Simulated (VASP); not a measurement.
# ZnIn2GeP4 (I4/mmm) in VASP: single point with PBEsol

Aim: the single point of ZnIn2GeP4 with PBEsol.

All numbers are computed with VASP 6.6.1; they aren't measurements. Logs are shortened: lines on timing, memory, paths and dates and some standing lists are left out, and cuts for length are marked.

### 1 The cell of the first run

It takes space group I4/mmm (No. 139, tetragonal). Conventional cell: a = 5.627 Å, b = 5.627 Å, c = 11.232 Å, α = 90.00°, β = 90.00°, γ = 90.00°. Within 3.7 Å of Zn (site symmetry 4/mmm) lie 6 P at 2.81 to 2.82 Å. Within 3.7 Å of In (site symmetry -4m2) lie 6 P at 2.81 Å. Within 3.7 Å of Ge (site symmetry 4/mmm) lie 6 P at 2.80 to 2.81 Å. Within 3.7 Å of P (site symmetry mmm) lie 2 In at 2.81 Å and 2 Zn at 2.81 Å and 2 Ge at 2.81 Å. Within 3.7 Å of P (site symmetry 4mm) lie 1 Ge at 2.80 Å and 4 In at 2.81 Å and 1 Zn at 2.82 Å.

### 2 Single point, PBEsol (As replaced by P, lengths x 0.971, strained)

INCAR reads:

```
SYSTEM = ZnIn2GeP4
PREC     = Accurate       ! precision mode
ENCUT    = 520            ! plane-wave cutoff, eV
EDIFF    = 1E-7           ! SCF threshold, eV
ISMEAR   = 0              ! smearing method
SIGMA    = 0.1            ! smearing width, eV
LREAL    = .False.        ! projectors in reciprocal space
LASPH    = .True.         ! aspherical terms in the spheres
NELM     = 100            ! most SCF steps
ALGO     = Normal         ! electronic algorithm
ISIF     = 2              ! what is computed and relaxed
LWAVE    = .False.        ! write WAVECAR
LCHARG   = .True.         ! write CHGCAR
GGA      = PS             ! functional
LELF     = .True.         ! ELF
LVHAR    = .True.       
NBANDS   = 46             ! bands
```

KPOINTS reads:

```
Automatic mesh
0
Gamma
  4 4 4
  0 0 0
```

POSCAR reads:

```
ZnIn2GeP4
1.0
   -2.8137470966      2.8137470966      5.6162464863
    2.8137470966     -2.8137470966      5.6162464863
    2.8137470966      2.8137470966     -5.6162464863
Zn In Ge P
1 2 1 4
Direct
    0.0000000000      0.0000000000      0.0000000000
    0.2500000000      0.7500000000      0.5000000000
    0.7500000000      0.2500000000      0.5000000000
    0.5000000000      0.5000000000      0.0000000000
    0.5000000000      0.0000000000      0.5000000000
    0.7492440000      0.7492440000      0.0000000000
    0.0000000000      0.5000000000      0.5000000000
    0.2507560000      0.2507560000      0.0000000000
```

Potentials or basis: VASP PAW PBE potentials, release 64 (Zn, In_d, Ge_d, P).

The run is started by

```console
$ cat potpaw_PBE.64/Zn/POTCAR potpaw_PBE.64/In_d/POTCAR potpaw_PBE.64/Ge_d/POTCAR potpaw_PBE.64/P/POTCAR > POTCAR
$ mpirun -np 1 vasp_std > vasp.out
```

OUTCAR:

```text
SYSTEM = ZnIn2GeP4
   PREC = Accurate
   ENCUT = 520
   EDIFF = 1E-7
   ISMEAR = 0
   LREAL = .False.
   LASPH = .True.
   NELM = 100
   ISIF = 2
   GGA = PS

 ion  position               nearest neighbor table
   1  0.000  0.000  0.000-   5 2.81   7 2.81   7 2.81   5 2.81   6 2.82   8 2.82
   2  0.250  0.750  0.500-   5 2.81   7 2.81   6 2.81   8 2.81   8 2.81   6 2.81   3 3.98   3 3.98
                             3 3.98   3 3.98
   3  0.750  0.250  0.500-   5 2.81   7 2.81   6 2.81   8 2.81   8 2.81   6 2.81   2 3.98   2 3.98
                             2 3.98   2 3.98
   4  0.500  0.500  0.000-   6 2.80   8 2.80   7 2.81   5 2.81   5 2.81   7 2.81
   5  0.500  0.000  0.500-   2 2.81   3 2.81   1 2.81   4 2.81   4 2.81   1 2.81
   6  0.749  0.749  0.000-   4 2.80   3 2.81   2 2.81   2 2.81   3 2.81   1 2.82
   7  0.000  0.500  0.500-   2 2.81   3 2.81   1 2.81   4 2.81   1 2.81   4 2.81
   8  0.251  0.251  0.000-   4 2.80   3 2.81   2 2.81   2 2.81   3 2.81   1 2.82

  LATTYP: Found a body centered tetragonal cell.
 ALAT       =     5.6274941932
 C/A-ratio  =     1.9960025878

  Lattice vectors:

 A1 = (  -2.8137470966,   2.8137470966,   5.6162464863)
 A2 = (   2.8137470966,  -2.8137470966,   5.6162464863)
 A3 = (   2.8137470966,   2.8137470966,  -5.6162464863)

Analysis of symmetry for initial positions (statically):
=====================================================================
 Subroutine PRICEL returns:
 Original cell was already a primitive cell.

 Routine SETGRP: Setting up the symmetry group for a
 body centered tetragonal supercell.

 Subroutine GETGRP returns: Found 16 space group operations
 (whereof 16 operations were pure point group operations)
 out of a pool of 16 trial point group operations.

The static configuration has the point symmetry D_4h.

Analysis of symmetry for dynamics (positions and initial velocities):
=====================================================================
 Subroutine PRICEL returns:
 Original cell was already a primitive cell.

 Routine SETGRP: Setting up the symmetry group for a
 body centered tetragonal supercell.

 Subroutine GETGRP returns: Found 16 space group operations
 (whereof 16 operations were pure point group operations)
 out of a pool of 16 trial point group operations.

The dynamic configuration has the point symmetry D_4h.

 Subroutine INISYM returns: Found 16 space group operations
 (whereof 16 operations are pure point group operations),
 and found     1 'primitive' translations

[... 102 lines left out ...]
   POTIM  = 0.5000    time-step for ionic-motion
   TEBEG  =    0.0;   TEEND  =   0.0 temperature during run
   PSTRESS=    0.0 pullay stress
   NELECT =      72.0000    total number of electrons
   NUPDOWN=      -1.0000    fix difference up-down
   EMIN   =  10.00;   EMAX   =-10.00  energy-range for DOS
   EFERMI =   0.00;   METHOD = LEGACY
   ISMEAR =     0;   SIGMA  =   0.10  broadening in eV -4-tet -1-fermi 0-gaus
   EFERMI_NEDOS =   21; number of points for ismear=-14 and -15
   IALGO  =     38    algorithm
   IMIX   =      4    mixing-type and parameters
     AMIX     =   0.40;   BMIX     =  1.00
     AMIX_MAG =   1.60;   BMIX_MAG =  1.00
  volume/ion in A,a.u.               =      22.23       150.03
  Fermi-wavevector in a.u.,A,eV,Ry     =   1.211045  2.288543 19.954709  1.466630
  Thomas-Fermi vector in A             =   2.346573
   LORBIT       =      0    0 simple, 1 ext, 2 COOP (PROOUT), +10 PAW based schemes
   GGA     = PS    functional components
   LHFCALC =     F    Hartree Fock is set to
   AEXX    =    0.0000 exact exchange contribution
   IVDW    =     0    specifies the selected vdW correction
   LEPSILON=     F    determine dielectric tensor
   LRPA    =     F    only Hartree local field effects (RPA)
 non-spin polarized calculation
 Gauss-broadening in eV      SIGMA  =   0.10
  energy-cutoff  :      520.00
  volume of cell :      177.86
 maximum number of plane-waves:      4845
 NGX is ok and might be reduce to    54
   NGX = 25   NGY = 25   NGZ = 25

 number of electron      72.0000015 magnetization

 Free energy of the ion-electron system (eV)
  ---------------------------------------------------
  ext. energy  EPLUGINS =         0.00000000
  ---------------------------------------------------
  free energy    TOTEN  =       -33.59235567 eV

  energy without entropy =      -33.54560605  energy(sigma->0) =      -33.56898086

 E-fermi :   4.7355     XC(G=0): -10.1119

 val. band max:        4.6962690154   @ k =   0.5000   0.2500   0.0000
 cond. band min:       4.7420894026   @ k =   0.2500   0.2500   0.0000
 fundamental gap:      0.0458203872
 Fermi energy:         4.7354807303

 k-point     1 :       0.0000    0.0000    0.0000
  band No.  band energies     occupation
      1     -19.7250      2.00000
      2     -19.7170      2.00000
      3     -19.7137      2.00000
      4     -19.7099      2.00000
      5     -19.7099      2.00000
      6      -9.5057      2.00000
[... 626 lines left out ...]
     45       9.7643      0.00000
     46      10.4396      0.00000

------------------------ aborting loop because EDIFF is reached ----------------------------------------

  FORCE on cell =-STRESS in cart. coord.  units (eV):
  Direction    XX          YY          ZZ          XY          YZ          ZX
  --------------------------------------------------------------------------------------
  -------------------------------------------------------------------------------------
  Total      -11.9969506    -11.9969506    -11.1782162      0.0000000      0.0000000      0.0000000
  in kB     -108.0700074   -108.0700074   -100.6947476      0.0000000      0.0000000      0.0000000
  external PRESSURE =    -105.6115874 kB  Pullay stress =       0.0000000 kB

 VOLUME and BASIS-vectors are now :
 -----------------------------------------------------------------------------
  energy-cutoff  :      520.00
  volume of cell :      177.86
      direct lattice vectors                 reciprocal lattice vectors
    -2.813747097  2.813747097  5.616246486     0.000000000  0.177698984  0.089027432
     2.813747097 -2.813747097  5.616246486     0.177698984  0.000000000  0.089027432
     2.813747097  2.813747097 -5.616246486     0.177698984  0.177698984  0.000000000

 POSITION                                       TOTAL-FORCE (eV/Angst)
 -----------------------------------------------------------------------------------
      0.00000      0.00000      0.00000        -0.000000     -0.000000      0.000000
      2.81375      0.00000      2.80812        -0.000000     -0.000000      0.000000
      0.00000      2.81375      2.80812        -0.000000     -0.000000      0.000000
      0.00000      0.00000      5.61625        -0.000000     -0.000000      0.000000
      0.00000      2.81375      0.00000        -0.000000     -0.000000      0.000000
      0.00000      0.00000      8.41588        -0.000000     -0.000000     -0.133739
      2.81375      0.00000      0.00000        -0.000000     -0.000000      0.000000
      0.00000      0.00000      2.81662         0.000000      0.000000      0.133739
 -----------------------------------------------------------------------------------
    total drift:                                0.000000      0.000000      0.000000

  FREE ENERGIE OF THE ION-ELECTRON SYSTEM (eV)
  ---------------------------------------------------
  free  energy   TOTEN  =       -33.5923556662 eV

  energy  without entropy=      -33.5456060522  energy(sigma->0) =      -33.56898086
```

stdout:

```text
POSCAR found type information on POSCAR ZnInGeP
 POSCAR found :  4 types and       8 ions
 scaLAPACK will be used
 -----------------------------------------------------------------------------
|                                                                             |
|                                                                             |
|     You enforced a specific xc type in the INCAR file but a different       |
|     I HOPE YOU KNOW WHAT YOU ARE DOING!                                     |
|                                                                             |
 -----------------------------------------------------------------------------

 LDA part: xc-table for (Slater+PW92), standard interpolation
 POSCAR, INCAR and KPOINTS ok, starting setup
 FFT: planning ... GRIDC
 FFT: planning ... GRID_SOFT
 FFT: planning ... GRID
 WAVECAR not read
 entering main loop
```

It took 2.5 min on 1 thread of Intel Xeon 6975P-C (Granite Rapids), shared host; peak memory 0.44 GiB.

Results:

- Free energy: -33.5924 eV
- Pressure: -10.6 GPa
- Largest force: 0.134 eV/Å
- Band gap on the k mesh: zero (bands 36 and 37 overlap by 1.40 eV)

Forces on the atoms (eV/Å):
```
Zn   0.000  0.000  0.000
In   0.000  0.000  0.000
In   0.000  0.000  0.000
Ge   0.000  0.000  0.000
P    0.000  0.000  0.000
P    0.000  0.000 -0.134
P    0.000  0.000  0.000
P    0.000  0.000  0.134
```

Caveat: the cell differs from its parent crystal (As replaced by P, lengths x 0.971, strained); the cell stands under tension; the PAW data sets were made with another functional, which shifts forces and pressure a little; spin-orbit coupling is left out, which moves the levels of the heavy elements.
